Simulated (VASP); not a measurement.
## A VASP study of Co3Sn2S2 (r2SCAN): structure first, properties next

What structure and properties does r2SCAN give Co3Sn2S2, and how near are they to the measured ones? The steps: relaxing cell and atoms (r2SCAN), single point with fields (r2SCAN), band structure (r2SCAN), density of states (r2SCAN), vibrations at Γ (r2SCAN), volume scan with r2SCAN and fit for r2SCAN. The start is a cell from a database of measured crystal structures.

Program: VASP 6.6.1. Level of theory: r2SCAN, spin-polarised from a ferromagnetic start; plane waves and PAW (Co, Sn_d, S). Results are calculated unless marked as measured.

**What experiment says.**

For Co3Sn2S2, rhombohedral shandite-type (polycrystalline, solid-state reaction, 10 K), “Unusual exchange couplings and intermediate temperature Weyl state in Co3Sn2S2” (2021, arxiv:2102.07050) gives, by neutron powder diffraction, Rietveld: lattice constant a (a, hexagonal setting) 5.359 ± 0.003 Å; lattice constant c (c, hexagonal setting) 13.115 ± 0.002 Å.

“Spin Excitations and Spin Wave Gap in the Ferromagnetic Weyl Semimetal Co3Sn2S2” (2020, arxiv:2006.07339) reports for Co3Sn2S2, rhombohedral shandite, by elastic neutron scattering, (1,0,1) Bragg peak (co-aligned flux-grown single crystals, 8 K): moment of Co (ordered moment per Co atom) 0.28 ± 0.02 μB [estimated from magnetic-to-nuclear intensity ratio of a single Bragg peak; filter leakage …].

## (1) The starting structure

Before any relaxation, the start is as follows. Symmetry: R-3m, No. 166, trigonal system. The conventional cell has a = 5.357 Å, b = 5.357 Å, c = 13.127 Å, α = 90.00°, β = 90.00°, γ = 120.00°. Nearest to Co lie 2 S at 2.17 Å. Nearest to Sn lie 6 Co at 2.68 Å and 2 S at 2.85 Å. Nearest to Sn lie 6 Co at 2.68 Å and 6 S at 3.16 Å. S has 3 Co at 2.17 Å and 4 Sn at 2.85 to 3.16 Å nearest. Farther neighbours and most contacts between anions are not listed.

As a file:

```xyz
7
Lattice="2.6787 1.5465 4.3758 -2.6787 1.5465 4.3758 0.0000 -3.0931 4.3758" Properties=species:S:1:pos:R:3 pbc="T T T"
Co    0.0000   -1.5465    2.1879
Co    1.3393    0.7733    2.1879
Co   -1.3393    0.7733    2.1879
Sn    0.0000    0.0000    6.5637
Sn    0.0000    0.0000    0.0000
S     0.0000    0.0000    3.7151
S     0.0000    0.0000    9.4123
```

## (2) Relaxing cell and atoms (r2SCAN)

The start need not lie at this functional's minimum. ISIF = 3 frees volume, shape and positions, and EDIFFG sets the threshold on forces and stress at which the search stops. r2SCAN adds the kinetic-energy density, costs more than a GGA and is run with LASPH.

Contents of INCAR:

```
SYSTEM = Co3Sn2S2
PREC = Accurate
ENCUT = 400
EDIFF = 1E-06
NELM = 100
ISMEAR = 0
SIGMA = 0.05
LREAL = .FALSE.
ALGO = Normal
METAGGA = R2SCAN
LASPH = .TRUE.
NBANDS = 49
ISPIN = 2
MAGMOM = 2 2 2 0 0 0 0
LMAXMIX = 4
LORBIT = 11
LWAVE = .FALSE.
LCHARG = .FALSE.
KPAR = 4
IBRION = 2
NSW = 60
ISIF = 3
EDIFFG = -0.01
```

Contents of POSCAR:

```
Co3Sn2S2
1.0
    2.6786950000      1.5465452793      4.3758000000
   -2.6786950000      1.5465452793      4.3758000000
    0.0000000000     -3.0930905587      4.3758000000
Co Sn S
3 2 2
Direct
    0.0000000000      0.0000000000      0.5000000000
    0.5000000000      0.0000000000      0.0000000000
    0.0000000000      0.5000000000      0.0000000000
    0.5000000000      0.5000000000      0.5000000000
    0.0000000000      0.0000000000      0.0000000000
    0.2830000000      0.2830000000      0.2830000000
    0.7170000000      0.7170000000      0.7170000000
```

Contents of KPOINTS:

```
Automatic mesh
0
Gamma
5 5 5
0 0 0
```

The projector-augmented-wave data sets are Co, Sn_d and S (PBE family, release 64).

Command:

```
$ mpirun -np 4 vasp_std
```

The log of the run:

```text
[banner, memory and clock lines left out]
running    4 mpi-ranks, on    1 nodes
 distrk:  each k-point on    1 cores,    4 groups
 distr:  one band on    1 cores,    1 groups

 POSCAR found type information on POSCAR CoSnS
 POSCAR found :  3 types and       7 ions
|                                                                             |
|               ----> ADVICE to this user running VASP <----                  |
|                                                                             |
|     You enforced a specific xc type in the INCAR file but a different       |
|     [... a line on the potential file left out ...]
|     I HOPE YOU KNOW WHAT YOU ARE DOING!                                     |
|                                                                             |

 LDA part: xc-table for (None), standard interpolation
 POSCAR, INCAR and KPOINTS ok, starting setup
 FFT: planning ... GRIDC
 FFT: planning ... GRID_SOFT
 FFT: planning ... GRID
 WAVECAR not read
 entering main loop
       N       E                     dE             d eps       ncg     rms          rms(c)
DAV:   1     0.552434135318E+03    0.55243E+03   -0.25153E+04  3925   0.169E+03
DAV:   2    -0.185257577090E+02   -0.57096E+03   -0.53719E+03  3724   0.465E+02
DAV:   3    -0.115281761826E+03   -0.96756E+02   -0.92434E+02  4081   0.176E+02
DAV:   4    -0.120880391626E+03   -0.55986E+01   -0.55442E+01  4359   0.456E+01
DAV:   5    -0.121061714038E+03   -0.18132E+00   -0.18122E+00  4936   0.773E+00    0.263E+01
DAV:   6    -0.120405749162E+03    0.65596E+00   -0.68314E+01  4211   0.100E+02    0.375E+01
DAV:   7    -0.106645407928E+03    0.13760E+02   -0.23233E+01  4375   0.695E+01    0.927E+00
DAV:   8    -0.107155415557E+03   -0.51001E+00   -0.38857E+00  5421   0.161E+01    0.544E+00
DAV:   9    -0.107242697134E+03   -0.87282E-01   -0.65392E-01  5021   0.717E+00    0.239E+00
DAV:  10    -0.107254411150E+03   -0.11714E-01   -0.10160E-01  4495   0.272E+00    0.117E+00
DAV:  11    -0.107263848860E+03   -0.94377E-02   -0.18447E-02  5158   0.925E-01    0.727E-01
DAV:  12    -0.107267779843E+03   -0.39310E-02   -0.48097E-03  5285   0.506E-01    0.201E-01
DAV:  13    -0.107268341911E+03   -0.56207E-03   -0.10834E-03  4543   0.262E-01    0.100E-01
DAV:  14    -0.107268404985E+03   -0.63074E-04   -0.16973E-04  4652   0.838E-02    0.520E-02
DAV:  15    -0.107268453569E+03   -0.48584E-04   -0.43612E-05  4813   0.510E-02    0.247E-02
DAV:  16    -0.107268459983E+03   -0.64140E-05   -0.15667E-05  3900   0.313E-02    0.102E-02
DAV:  17    -0.107268460726E+03   -0.74317E-06   -0.20748E-06  2826   0.112E-02
   1 F= -.10726846E+03 E0= -.10726641E+03  d E =-.107268E+03  mag=     1.0000
 curvature:   0.00 expect dE= 0.000E+00 dE for cont linesearch  0.000E+00
 trial: gam= 0.00000 g(F)=  0.528E-01 g(S)=  0.615E-01 ort = 0.000E+00 (trialstep = 0.100E+01)
 search vector abs. value=  0.114E+00
 bond charge predicted
       N       E                     dE             d eps       ncg     rms          rms(c)
DAV:   1    -0.108104851165E+03   -0.83639E+00   -0.15213E+01  4628   0.377E+01    0.780E+00
DAV:   2    -0.108665999094E+03   -0.56115E+00   -0.63892E+00  4542   0.330E+01    0.919E+00
DAV:   3    -0.107310728864E+03    0.13553E+01   -0.34851E+00  4257   0.253E+01    0.225E+00
DAV:   4    -0.107281611372E+03    0.29117E-01   -0.37518E-01  4999   0.418E+00    0.115E+00
DAV:   5    -0.107275479166E+03    0.61322E-02   -0.21565E-02  4801   0.138E+00    0.663E-01
DAV:   6    -0.107273761690E+03    0.17175E-02   -0.49992E-03  5019   0.422E-01    0.321E-01
DAV:   7    -0.107273195592E+03    0.56610E-03   -0.71831E-04  5224   0.198E-01    0.993E-02
DAV:   8    -0.107273191084E+03    0.45084E-05   -0.17952E-04  4311   0.953E-02    0.403E-02
DAV:   9    -0.107273191170E+03   -0.86248E-07   -0.23811E-05  4601   0.413E-02    0.286E-02
DAV:  10    -0.107273190402E+03    0.76816E-06   -0.39222E-06  3707   0.123E-02
   2 F= -.10727319E+03 E0= -.10727196E+03  d E =-.472968E-02  mag=     1.0000
[...]
3 F= -.10729907E+03 E0= -.10729716E+03  d E =-.306066E-01  mag=     1.0000
[...]
4 F= -.10730492E+03 E0= -.10730347E+03  d E =-.585126E-02  mag=     1.0000
[...]
5 F= -.10730530E+03 E0= -.10730402E+03  d E =-.623097E-02  mag=     1.0000
[...]
6 F= -.10730532E+03 E0= -.10730401E+03  d E =-.625707E-02  mag=     1.0000
[...]
7 F= -.10730532E+03 E0= -.10730402E+03  d E =-.625438E-02  mag=     1.0000
 curvature:  -0.56 expect dE=-0.333E-04 dE for cont linesearch -0.543E-05
 ZBRENT: accuracy reached
 trial: gam= 0.01769 g(F)=  0.150E-04 g(S)=  0.441E-04 ort =-0.331E-03 (trialstep = 0.973E+00)
 search vector abs. value=  0.509E-04
 bond charge predicted
       N       E                     dE             d eps       ncg     rms          rms(c)
DAV:   1    -0.107305761593E+03   -0.43912E-03   -0.72209E-03  4257   0.830E-01    0.167E-01
DAV:   2    -0.107306096462E+03   -0.33487E-03   -0.35584E-03  4427   0.780E-01    0.214E-01
DAV:   3    -0.107305368785E+03    0.72768E-03   -0.15435E-03  4296   0.540E-01    0.493E-02
DAV:   4    -0.107305342806E+03    0.25979E-04   -0.12658E-04  5150   0.887E-02    0.186E-02
DAV:   5    -0.107305338624E+03    0.41823E-05   -0.91141E-06  4674   0.308E-02    0.930E-03
DAV:   6    -0.107305336585E+03    0.20383E-05   -0.20551E-06  2896   0.111E-02    0.430E-03
DAV:   7    -0.107305335951E+03    0.63471E-06   -0.72190E-07  1898   0.781E-03
   8 F= -.10730534E+03 E0= -.10730401E+03  d E =-.142338E-04  mag=     1.0000
 trial-energy change:   -0.000014  1 .order   -0.000017   -0.000052    0.000018
 step:   0.7238(harm=  0.7238)  dis= 0.00027  next Energy=  -107.305341 (dE=-0.193E-04)
 reached required accuracy - stopping structural energy minimisation
```

Elapsed: 6.1 min, on 4 MPI ranks of Intel Xeon 6975P-C (Granite Rapids), shared host; peak memory 1.3 GiB; 24 min of CPU time.

The logs omit lines about the potential files and the build; timing stands in the text.

OUTCAR, selected parts (step 2):

```text
ion  position               nearest neighbor table
   1  0.000  0.000  0.500-   6 2.17   7 2.17   4 2.68   4 2.68   3 2.68   2 2.68   2 2.68   3 2.68
                             5 2.68   5 2.68
   2  0.500  0.000  0.000-   6 2.17   7 2.17   3 2.68   3 2.68   1 2.68   4 2.68   1 2.68   4 2.68
                             5 2.68   5 2.68
   3  0.000  0.500  0.000-   6 2.17   7 2.17   2 2.68   2 2.68   1 2.68   1 2.68   4 2.68   4 2.68
                             5 2.68   5 2.68
   4  0.500  0.500  0.500-   1 2.68   1 2.68   2 2.68   2 2.68   3 2.68   3 2.68   6 2.85   7 2.85

  LATTYP: Found a trigonal (rhomboedric) cell.
 ALAT       =     5.3586224763
 COS(alpha) =     0.5002299723

 Subroutine GETGRP returns: Found 12 space group operations
 (whereof 12 operations were pure point group operations)

The static configuration has the point symmetry D_3d.

 Found     19 irreducible k-points:

   k-points           NKPTS =     19   k-points in BZ     NKDIM =     19   number of bands    NBANDS=     49

   dimension x,y,z NGX =    36 NGY =   36 NGZ =   36
   dimension x,y,z NGXF=    72 NGYF=   72 NGZF=   72

   ENCUT  =  400.0 eV  29.40 Ry    5.42 a.u.   8.74  8.74  8.74*2*pi/ulx,y,z

   NELECT =      67.0000    total number of electrons

 k-points in reciprocal lattice and weights: Automatic mesh
   0.00000000  0.00000000  0.00000000       0.008
   0.20000000  0.00000000  0.00000000       0.048
   0.40000000  0.00000000  0.00000000       0.048
   0.20000000  0.20000000  0.00000000       0.048
   0.40000000  0.20000000  0.00000000       0.096
  -0.40000000  0.20000000 -0.00000000       0.096
  -0.20000000  0.20000000  0.00000000       0.048
   0.40000000  0.40000000  0.00000000       0.048
  -0.40000000  0.40000000  0.00000000       0.048
[...]
0.40000000  0.40000000  0.40000000       0.016
  -0.40000000  0.40000000  0.40000000       0.048

 average (electrostatic) potential at core
       1 -83.4330       2 -83.4330       3 -83.4330       4-102.9328       5-103.0146
       6 -85.8106       7 -85.8106

 E-fermi :   9.7019

 spin component 1
 k-point     1 :       0.0000    0.0000    0.0000
  band No.  band energies     occupation
    ...
     32       8.7408      1.00000
     33       8.7408      1.00000
     34       9.0741      1.00000
     35       9.6654      0.84859
     36       9.6654      0.84859
     37       9.9584      0.00000
     38      10.6062      0.00000
     39      13.3856      0.00000
     40      13.3856      0.00000
     41      13.8294      0.00000
    ...

 k-point     2 :       0.2000    0.0000    0.0000
  band No.  band energies     occupation
    ...
     30       8.4032      1.00000
     31       8.4481      1.00000
     32       8.7439      1.00000
     33       8.8420      1.00000
     34       9.2962      1.00000
     35       9.7246      0.25970
     36       9.8830      0.00000
     37      10.7777      0.00000
     38      10.9554      0.00000
     39      12.7522      0.00000
    ...

 k-point     3 :       0.4000    0.0000    0.0000
  band No.  band energies     occupation
    ...
     30       8.3966      1.00000
     31       8.6048      1.00000
     32       8.6119      1.00000
     33       9.1988      1.00000
     34       9.6403      0.95923
     35       9.7363      0.16466
     36      10.5196      0.00000
     37      10.7838      0.00000
     38      12.1470      0.00000
     39      12.4869      0.00000
    ...

 k-point     4 :       0.2000    0.2000    0.0000
  band No.  band energies     occupation
    ...
     30       8.4475      1.00000
     31       8.5185      1.00000
     32       8.7039      1.00000
     33       8.8237      1.00000
     34       9.1713      1.00000
     35      10.0438      0.00000
     36      10.3536      0.00000
     37      10.7068      0.00000
     38      11.1898      0.00000
     39      12.2374      0.00000
    ...

 k-point     5 :       0.4000    0.2000    0.0000
  band No.  band energies     occupation
    ...
     30       8.4420      1.00000
     31       8.4630      1.00000
     32       8.7801      1.00000
     33       8.9160      1.00000
     34       9.3428      1.00000
     35      10.1419      0.00000
     36      10.9545      0.00000
     37      11.3122      0.00000
     38      11.7803      0.00000
     39      12.4836      0.00000
    ...

 k-point     6 :      -0.4000    0.2000   -0.0000
  band No.  band energies     occupation
    ...
     30       8.3522      1.00000
     31       8.6360      1.00000
     32       8.7223      1.00000
     33       8.9577      1.00000
     34       9.5575      0.99998
     35       9.9924      0.00000
     36      10.6558      0.00000
     37      11.7476      0.00000
     38      12.1012      0.00000
     39      13.0015      0.00000
    ...

  Total       -0.0402123     -0.0402123     -0.0141458      0.0000000      0.0000000     -0.0000000
  in kB       -0.5965909     -0.5965909     -0.2098670      0.0000000      0.0000000     -0.0000000
  external PRESSURE =      -0.4676829 kB  Pullay stress =       0.0000000 kB

  energy-cutoff  :      400.00
  volume of cell :      107.99
      direct lattice vectors                 reciprocal lattice vectors
     2.681323674  1.548062945  4.336143726     0.186475063  0.107661428  0.076873221
    -2.681323674  1.548062945  4.336143726    -0.186475063  0.107661428  0.076873221
    -0.000000000 -3.096125889  4.336143726     0.000000000 -0.215322855  0.076873221

 POSITION                                       TOTAL-FORCE (eV/Angst)
 -----------------------------------------------------------------------------------
     -0.00000     -1.54806      2.16807        -0.000000     -0.000000     -0.000000
      1.34066      0.77403      2.16807         0.000000     -0.000000     -0.000000
     -1.34066      0.77403      2.16807         0.000000     -0.000000      0.000000
     -0.00000     -0.00000      6.50422        -0.000000     -0.000000     -0.000000
     -0.00000     -0.00000      0.00000         0.000000     -0.000000      0.000000
     -0.00000     -0.00000      3.64769         0.000000      0.000000     -0.005536
     -0.00000     -0.00000      9.36074        -0.000000     -0.000000      0.005536
 -----------------------------------------------------------------------------------
    total drift:                               -0.000000      0.000000      0.000000

  FREE ENERGIE OF THE ION-ELECTRON SYSTEM (eV)
  ---------------------------------------------------
  free  energy   TOTEN  =      -107.3053359506 eV

  energy  without entropy=     -107.3026832928  energy(sigma->0) =     -107.30400962

 reached required accuracy - stopping structural energy minimisation

 total charge
# of ion       s       p       d       tot
------------------------------------------
    1        0.427   0.582   7.500   8.510
    2        0.427   0.582   7.500   8.510
    3        0.427   0.582   7.500   8.510
    4        1.138   1.099  10.043  12.280
    5        1.143   1.083  10.040  12.265
    6        1.331   2.394   0.000   3.725
    7        1.331   2.394   0.000   3.725
--------------------------------------------------
tot          6.225   8.716  42.584  57.525

 magnetization (x)
# of ion       s       p       d       tot
------------------------------------------
    1       -0.001  -0.015   0.443   0.428
    2       -0.001  -0.015   0.443   0.428
    3       -0.001  -0.015   0.443   0.428
    4        0.007  -0.043  -0.010  -0.046
    5        0.004  -0.052  -0.010  -0.058
    6       -0.002  -0.009   0.000  -0.011
    7       -0.002  -0.009   0.000  -0.011
--------------------------------------------------
tot          0.006  -0.158   1.310   1.158

[... 6 further parts left out ...]
```

The magnetic state follows from one typed start and may not be the lowest. The k-mesh is coarse for a metal. The PAW data sets were made with PBE, which is usual practice but a small mismatch for other functionals. The run keeps the 12 symmetry operations of its start, so it cannot find a distortion of lower symmetry.

The steps of the relaxation:

```csv
step,energy less that of the first step (eV),largest force (eV/Å),pressure (GPa),volume (Å³)
1,0.0000,0.7394,-2.35,108.77
2,-0.0047,0.3766,3.77,105.22
3,-0.0306,0.1959,0.78,106.89
4,-0.0365,0.0448,0.27,107.64
5,-0.0368,0.0221,0.04,107.96
6,-0.0369,0.0073,0.10,107.90
7,-0.0369,0.0125,0.04,107.92
8,-0.0369,0.0055,-0.05,107.99
```

```
conventional cell, symmetrised  before   after  change
                         a (Å)   5.357   5.363  +0.1 %
                         b (Å)   5.357   5.363  +0.1 %
                         c (Å)  13.127  13.008  -0.9 %
              volume (Å³/atom)   15.54   15.43  -0.7 %
```

The atoms that moved most (Å, as changes of fractional coordinates times the final cell):

```
atom     dx     dy      dz  length
  S7  0.000  0.000   0.034   0.034
  S6  0.000  0.000  -0.034   0.034
```

The relaxed structure:

```cif
data_structure
_symmetry_space_group_name_H-M 'P 1'
_symmetry_Int_Tables_number 1
_cell_length_a 5.3281
_cell_length_b 5.3281
_cell_length_c 5.3281
_cell_angle_alpha 60.430
_cell_angle_beta 60.430
_cell_angle_gamma 60.430
_cell_volume 107.99
loop_
_atom_site_label
_atom_site_type_symbol
_atom_site_fract_x
_atom_site_fract_y
_atom_site_fract_z
_atom_site_occupancy
Co1 Co 0.00000 0.00000 0.50000 1
Co2 Co 0.50000 0.00000 0.00000 1
Co3 Co 0.00000 0.50000 0.00000 1
Sn4 Sn 0.50000 0.50000 0.50000 1
Sn5 Sn 0.00000 0.00000 0.00000 1
S6 S 0.28041 0.28041 0.28041 1
S7 S 0.71959 0.71959 0.71959 1
```

This step gave:

```yaml
electrons: 67
bands: 49
irreducible_k_points: 19
symmetry_operations: 12
free_energy_toten: -107.3053 eV
energy_at_zero_smearing: -107.3040 eV
fermi_energy: 9.702 eV
pressure: -0.04677 GPa
moment_of_the_cell_from_the_last_line_of_the_log: 1 μB
metallic: yes
scf_cycles_over_all_ionic_steps: 69
```

Spin moment in the PAW sphere by atom:

| atom | spin moment in the PAW sphere (μB) |
| --- | --- |
| Co1 | 0.428 |
| Co2 | 0.428 |
| Co3 | 0.428 |
| Sn4 | -0.046 |
| Sn5 | -0.058 |
| S6 | -0.011 |
| S7 | -0.011 |

It ends with a largest force of 0.006 eV/Å and a pressure of -0.05 GPa. The volume lies -0.7 % from that of the database's start, which holds the thermal and zero-point expansion of its experiment.

(Part 1 of 7 ends here.)

[Lines on the potential files, build, host, timing and source positions are cut from VASP's logs without a mark.]

[Logs are printed without paths, hosts, clocks, repeated set-up lines and the standing remarks that a program may print on its own settings, such as how far it seeks lower states.]

[Hosts, paths, dates, database ids (printed as entryN), source tags and the programs' standing remarks are cut or masked in the printed files.]

[A measured line is paired with the nearest computed mode of its activity, which favours agreement.]

[In band tables of VASP the shares of atoms and orbitals are scaled to a sum of 1 inside the atoms' spheres.]
